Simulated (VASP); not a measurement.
# Zr2Fe (I4/mcm) in VASP: single point with PBEsol

Aim: the single point of Zr2Fe with PBEsol.

All numbers are computed with VASP 6.6.1; they aren't measurements. Logs are shortened: lines on timing, memory, paths and dates and some standing lists are left out, and cuts for length are marked.

## (1) The cell of the first run

The structure is tetragonal, space group I4/mcm (No. 140). The conventional cell has a = 6.179 Å, b = 6.179 Å, c = 5.645 Å, α = 90.00°, β = 90.00°, γ = 90.00°. Zr (site symmetry m2m) has 4 Fe at 2.67 Å and 11 Zr at 3.08 to 3.59 Å within 3.6 Å. Fe (site symmetry 422) has 8 Zr at 2.67 Å and 2 Fe at 2.82 Å within 3.5 Å.

## (2) Single point, PBEsol

The input, INCAR:

```
SYSTEM = Zr2Fe
  PREC = Accurate
  ENCUT = 520
  EDIFF = 1E-6
  ISMEAR = -1
  SIGMA = 0.05
  LREAL = .FALSE.
  LASPH = .TRUE.
  NELM = 80
  ALGO = Normal
  ISIF = 2
  LWAVE = .FALSE.
  LCHARG = .FALSE.
  GGA = PS
  NBANDS = 41
```

The input, KPOINTS:

```
Automatic mesh
0
G
  9 9 9
  0 0 0
```

The input, POSCAR:

```
Zr2Fe
1.0
   -3.0896692569      3.0896692569      2.8227300357
    3.0896692569     -3.0896692569      2.8227300357
    3.0896692569      3.0896692569     -2.8227300357
Zr Fe
4 2
Direct
    0.6791440243      0.1791440243      0.8582880486
    0.8208559757      0.6791440243      0.5000000000
    0.1791440243      0.3208559757      0.5000000000
    0.3208559757      0.8208559757      0.1417119514
    0.2500000000      0.2500000000      0.0000000000
    0.7500000000      0.7500000000      0.0000000000
```

Potentials or basis: VASP PAW PBE potentials, release 64 (Zr_sv, Fe).

Run with:

```console
$ cat potpaw_PBE.64/Zr_sv/POTCAR potpaw_PBE.64/Fe/POTCAR > POTCAR
$ mpirun -np 1 vasp_std > vasp.out
```

OUTCAR:

```text
SYSTEM = Zr2Fe
   PREC = Accurate
   ENCUT = 520
   EDIFF = 1E-6
   ISMEAR = -1
   LREAL = .FALSE.
   LASPH = .TRUE.
   NELM = 80
   ISIF = 2
   GGA = PS

 ion  position               nearest neighbor table
   1  0.679  0.179  0.858-   5 2.67   6 2.67   5 2.67   6 2.67   4 3.08   4 3.08   4 3.13   2 3.21
                             3 3.21   2 3.21   3 3.21   2 3.59   3 3.59   2 3.59   3 3.59
   2  0.821  0.679  0.500-   5 2.67   6 2.67   6 2.67   5 2.67   3 3.08   3 3.08   3 3.13   1 3.21
                             1 3.21   4 3.21   4 3.21   4 3.59   1 3.59   1 3.59   4 3.59
   3  0.179  0.321  0.500-   6 2.67   5 2.67   5 2.67   6 2.67   2 3.08   2 3.08   2 3.13   1 3.21
                             4 3.21   4 3.21   1 3.21   1 3.59   1 3.59   4 3.59   4 3.59
   4  0.321  0.821  0.142-   5 2.67   6 2.67   5 2.67   6 2.67   1 3.08   1 3.08   1 3.13   3 3.21
                             3 3.21   2 3.21   2 3.21   2 3.59   3 3.59   3 3.59   2 3.59
   5  0.250  0.250  0.000-   2 2.67   4 2.67   1 2.67   3 2.67   4 2.67   3 2.67   2 2.67   1 2.67
                             6 2.82   6 2.82
   6  0.750  0.750  0.000-   4 2.67   3 2.67   1 2.67   2 2.67   4 2.67   2 2.67   1 2.67   3 2.67
                             5 2.82   5 2.82

  LATTYP: Found a body centered tetragonal cell.
 ALAT       =     6.1793385138
 C/A-ratio  =     0.9136026548

  Lattice vectors:

 A1 = (  -3.0896692569,   3.0896692569,   2.8227300357)
 A2 = (   3.0896692569,  -3.0896692569,   2.8227300357)
 A3 = (   3.0896692569,   3.0896692569,  -2.8227300357)

Analysis of symmetry for initial positions (statically):
=====================================================================
 Subroutine PRICEL returns:
 Original cell was already a primitive cell.

 Routine SETGRP: Setting up the symmetry group for a
 body centered tetragonal supercell.

 Subroutine GETGRP returns: Found 16 space group operations
 (whereof  8 operations were pure point group operations)
 out of a pool of 16 trial point group operations.

The static configuration has the point symmetry C_4h.
 The point group associated with its full space group is D_4h.

Analysis of symmetry for dynamics (positions and initial velocities):
=====================================================================
 Subroutine PRICEL returns:
 Original cell was already a primitive cell.

 Routine SETGRP: Setting up the symmetry group for a
 body centered tetragonal supercell.

 Subroutine GETGRP returns: Found 16 space group operations
 (whereof  8 operations were pure point group operations)
 out of a pool of 16 trial point group operations.

The dynamic configuration has the point symmetry C_4h.
 The point group associated with its full space group is D_4h.

 Subroutine INISYM returns: Found 16 space group operations
 (whereof  8 operations are pure point group operations),
 and found     1 'primitive' translations

----------------------------------------------------------------------------------------

                                     Primitive cell

  volume of cell :     107.7838

  direct lattice vectors                    reciprocal lattice vectors
    -3.089669257  3.089669257  2.822730036     0.000000000  0.161829619  0.177133482
     3.089669257 -3.089669257  2.822730036     0.161829619  0.000000000  0.177133482
     3.089669257  3.089669257 -2.822730036     0.161829619  0.161829619  0.000000000

  length of vectors
     5.201914752  5.201914752  5.201914752     0.239927273  0.239927273  0.228861643

  position of ions in fractional coordinates (direct lattice)
     0.679144024  0.179144024  0.858288049
     0.820855976  0.679144024  0.500000000
     0.179144024  0.320855976  0.500000000
     0.320855976  0.820855976  0.141711951
     0.250000000  0.250000000  0.000000000
     0.750000000  0.750000000  0.000000000

  ion indices of the primitive-cell ions
   primitive index   ion index
                 1           1
                 2           2
                 3           3
                 4           4
                 5           5
                 6           6

----------------------------------------------------------------------------------------

 KPOINTS: Automatic mesh

Automatic generation of k-mesh.
 Grid dimensions read from file:
 generate k-points for:    9    9    9

 Generating k-lattice:

  Cartesian coordinates                     Fractional coordinates (reciprocal lattice)
     0.000000000  0.017981069  0.019681498     0.111111111  0.000000000  0.000000000
     0.017981069  0.000000000  0.019681498     0.000000000  0.111111111  0.000000000
     0.017981069  0.017981069  0.000000000     0.000000000  0.000000000  0.111111111

  Length of vectors
     0.026658586  0.026658586  0.025429071

  Shift w.r.t. Gamma in fractional coordinates (k-lattice)
     0.000000000  0.000000000  0.000000000

 Subroutine IBZKPT returns following result:
 ===========================================

 Found     75 irreducible k-points:

 Following reciprocal coordinates:
            Coordinates               Weight
  0.000000  0.000000  0.000000      1.000000
  0.111111 -0.000000  0.000000      8.000000
  0.222222 -0.000000  0.000000      8.000000
  0.333333 -0.000000  0.000000      8.000000
  0.444444 -0.000000  0.000000      8.000000
  0.111111  0.111111  0.000000      8.000000
[... 16 lines left out ...]
 -0.333333  0.333333  0.000000      4.000000
  0.444444  0.444444  0.000000      8.000000
 [... further k-points ...]
   k-points           NKPTS =     75   k-points in BZ     NKDIM =     75   number of bands    NBANDS=     41
   number of dos      NEDOS =    301   number of ions     NIONS =      6
   total plane-waves  NPLWV =  64000
   dimension x,y,z NGX =    40 NGY =   40 NGZ =   40
   dimension x,y,z NGXF=    80 NGYF=   80 NGZF=   80
   ions per type =               4   2
   NGX,Y,Z   is equivalent  to a cutoff of  12.78, 12.78, 12.78 a.u.
   NGXF,Y,Z  is equivalent  to a cutoff of  25.57, 25.57, 25.57 a.u.
 SYSTEM =  Zr2Fe
   PREC   = accura    normal or accurate (medium, high low for compatibility)
   ISTART =      0    job   : 0-new  1-cont  2-samecut
   ICHARG =      2    charge: 1-file 2-atom 10-const
   ISPIN  =      1    spin polarized calculation?
   LNONCOLLINEAR =      F non collinear calculations
   LSORBIT =      F    spin-orbit coupling
   LASPH  =      T    aspherical Exc in radial PAW
   ENCUT  =  520.0 eV  38.22 Ry    6.18 a.u.   9.67  9.67  9.67*2*pi/ulx,y,z
   NELM   =     80;   NELMIN=  2; NELMDL= -5     # of ELM steps
   EDIFF  = 0.1E-05   stopping-criterion for ELM
   LREAL  =      F    real-space projection
   EDIFFG = 0.1E-04   stopping-criterion for IOM
   NSW    =      0    number of steps for IOM
   IBRION =     -1    ionic relax: 0-MD 1-quasi-New 2-CG
   NFREE  =      0    steps in history (QN), initial steepest desc. (CG)
   ISIF   =      2    stress and relaxation
   ISYM   =      2    0-nonsym 1-usesym 2-fastsym
   POTIM  = 0.5000    time-step for ionic-motion
   TEBEG  =    0.0;   TEEND  =   0.0 temperature during run
   PSTRESS=    0.0 pullay stress
   NELECT =      64.0000    total number of electrons
   NUPDOWN=      -1.0000    fix difference up-down
   EMIN   =  10.00;   EMAX   =-10.00  energy-range for DOS
   EFERMI =   0.00;   METHOD = LEGACY
   ISMEAR =    -1;   SIGMA  =   0.05  broadening in eV -4-tet -1-fermi 0-gaus
   EFERMI_NEDOS =   21; number of points for ismear=-14 and -15
   IALGO  =     38    algorithm
   IMIX   =      4    mixing-type and parameters
     AMIX     =   0.40;   BMIX     =  1.00
     AMIX_MAG =   1.60;   BMIX_MAG =  1.00
  volume/ion in A,a.u.               =      17.96       121.23
  Fermi-wavevector in a.u.,A,eV,Ry     =   1.375996  2.600255 25.760780  1.893364
  Thomas-Fermi vector in A             =   2.501281
   LORBIT       =      0    0 simple, 1 ext, 2 COOP (PROOUT), +10 PAW based schemes
   GGA     = PS    functional components
   LHFCALC =     F    Hartree Fock is set to
   AEXX    =    0.0000 exact exchange contribution
   IVDW    =     0    specifies the selected vdW correction
   LEPSILON=     F    determine dielectric tensor
   LRPA    =     F    only Hartree local field effects (RPA)
 non-spin polarized calculation
  energy-cutoff  :      520.00
  volume of cell :      107.78
 maximum number of plane-waves:      2946
   NGX = 19   NGY = 19   NGZ = 19

 number of electron      64.0000007 magnetization

 Free energy of the ion-electron system (eV)
  ---------------------------------------------------
  ext. energy  EPLUGINS =         0.00000000
  ---------------------------------------------------
  free energy    TOTEN  =       -55.28208048 eV

  energy without entropy =      -55.23603752  energy(sigma->0) =      -55.25905900

 E-fermi :   8.7480     XC(G=0): -11.9502

 val. band max:        8.7457506519   @ k =  -0.3333   0.2222   0.0000
 cond. band min:       8.7500564641   @ k =  -0.4444   0.4444   0.3333
 fundamental gap:      0.0043058122
 Fermi energy:         8.7479773050

 k-point     1 :       0.0000    0.0000    0.0000
  band No.  band energies     occupation
      1     -39.5333      2.00000
      2     -39.4148      2.00000
      3     -39.3662      2.00000
      4     -39.3662      2.00000
      5     -17.9745      2.00000
      6     -17.8226      2.00000
[... 33 lines left out ...]
     40      10.4473      0.00000
     41      11.0284      0.00000

 k-point     2 :       0.1111   -0.0000    0.0000
  band No.  band energies     occupation
      1     -39.5279      2.00000
      2     -39.4143      2.00000
      3     -39.3703      2.00000
      4     -39.3680      2.00000
      5     -17.9780      2.00000
      6     -17.8373      2.00000
[... 33 lines left out ...]
     40      10.5558      0.00000
     41      11.1092      0.00000

 k-point     3 :       0.2222   -0.0000    0.0000
  band No.  band energies     occupation
      1     -39.5125      2.00000
      2     -39.4133      2.00000
      3     -39.3814      2.00000
      4     -39.3731      2.00000
      5     -17.9842      2.00000
      6     -17.8767      2.00000
[... 875 lines left out ...]
      2     -39.4308      2.00000
      3     -39.3870      2.00000
      4     -39.3659      2.00000
      5     -17.8635      2.00000
      6     -17.8604      2.00000
[... 33 lines left out ...]
     40      11.0898      0.00000
     41      11.4503      0.00000

 k-point    24 :       0.4444    0.4444    0.0000
  band No.  band energies     occupation
      1     -39.4710      2.00000
      2     -39.4407      2.00000
      3     -39.4002      2.00000
      4     -39.3674      2.00000
      5     -17.8939      2.00000
      6     -17.8447      2.00000
[... 33 lines left out ...]
     40      10.9439      0.00000
     41      11.4969      0.00000

 [... further k-points ...]

------------------------ aborting loop because EDIFF is reached ----------------------------------------

  FORCE on cell =-STRESS in cart. coord.  units (eV):
  Direction    XX          YY          ZZ          XY          YZ          ZX
  --------------------------------------------------------------------------------------
  -------------------------------------------------------------------------------------
  Total       -0.0631552     -0.0631552      0.0467046      0.0000000     -0.0000000      0.0000000
  in kB       -0.9387850     -0.9387850      0.6942520      0.0000000     -0.0000000      0.0000000
  external PRESSURE =      -0.3944393 kB  Pullay stress =       0.0000000 kB

 VOLUME and BASIS-vectors are now :
 -----------------------------------------------------------------------------
  energy-cutoff  :      520.00
  volume of cell :      107.78
      direct lattice vectors                 reciprocal lattice vectors
    -3.089669257  3.089669257  2.822730036     0.000000000  0.161829619  0.177133482
     3.089669257 -3.089669257  2.822730036     0.161829619  0.000000000  0.177133482
     3.089669257  3.089669257 -2.822730036     0.161829619  0.161829619  0.000000000

 POSITION                                       TOTAL-FORCE (eV/Angst)
 -----------------------------------------------------------------------------------
      1.10699      4.19666      0.00000        -0.004073     -0.004073     -0.000000
      1.10699      1.98268      2.82273        -0.004073      0.004073      0.000000
      1.98268      1.10699      0.00000         0.004073     -0.004073      0.000000
      1.98268     -1.10699      2.82273         0.004073      0.004073      0.000000
      0.00000      0.00000      1.41137        -0.000000     -0.000000     -0.000000
      0.00000      0.00000      4.23410        -0.000000     -0.000000     -0.000000
 -----------------------------------------------------------------------------------
    total drift:                                0.000000     -0.000000      0.000000

  FREE ENERGIE OF THE ION-ELECTRON SYSTEM (eV)
  ---------------------------------------------------
  free  energy   TOTEN  =       -55.2820804812 eV

  energy  without entropy=      -55.2360375209  energy(sigma->0) =      -55.25905900
```

Run time: 5.6 min. Hardware: 1 thread of Intel Xeon Platinum 8488C (Sapphire Rapids), shared host; peak memory 0.42 GiB.

What came out:

```
Free energy            : -55.2821 eV
Pressure               : 0.0 GPa
Largest force          : 0.006 eV/Å
Band gap on the k mesh : zero (bands 32 and 33 overlap by 1.12 eV)
```

Forces in eV/Å, atoms in the order of the input:
```
Zr  -0.004 -0.004  0.000
Zr  -0.004  0.004  0.000
Zr   0.004 -0.004  0.000
Zr   0.004  0.004  0.000
Fe   0.000  0.000  0.000
Fe   0.000  0.000  0.000
```

Stress tensor (GPa, compression positive):
```
-0.09  0.00  0.00
 0.00 -0.09  0.00
 0.00  0.00  0.07
```

Caveat: the PAW data sets were made with another functional, which shifts forces and pressure a little; the run has no spin polarisation. Spin polarisation is off, so any magnetic state and its effect on volume and gap are missing.
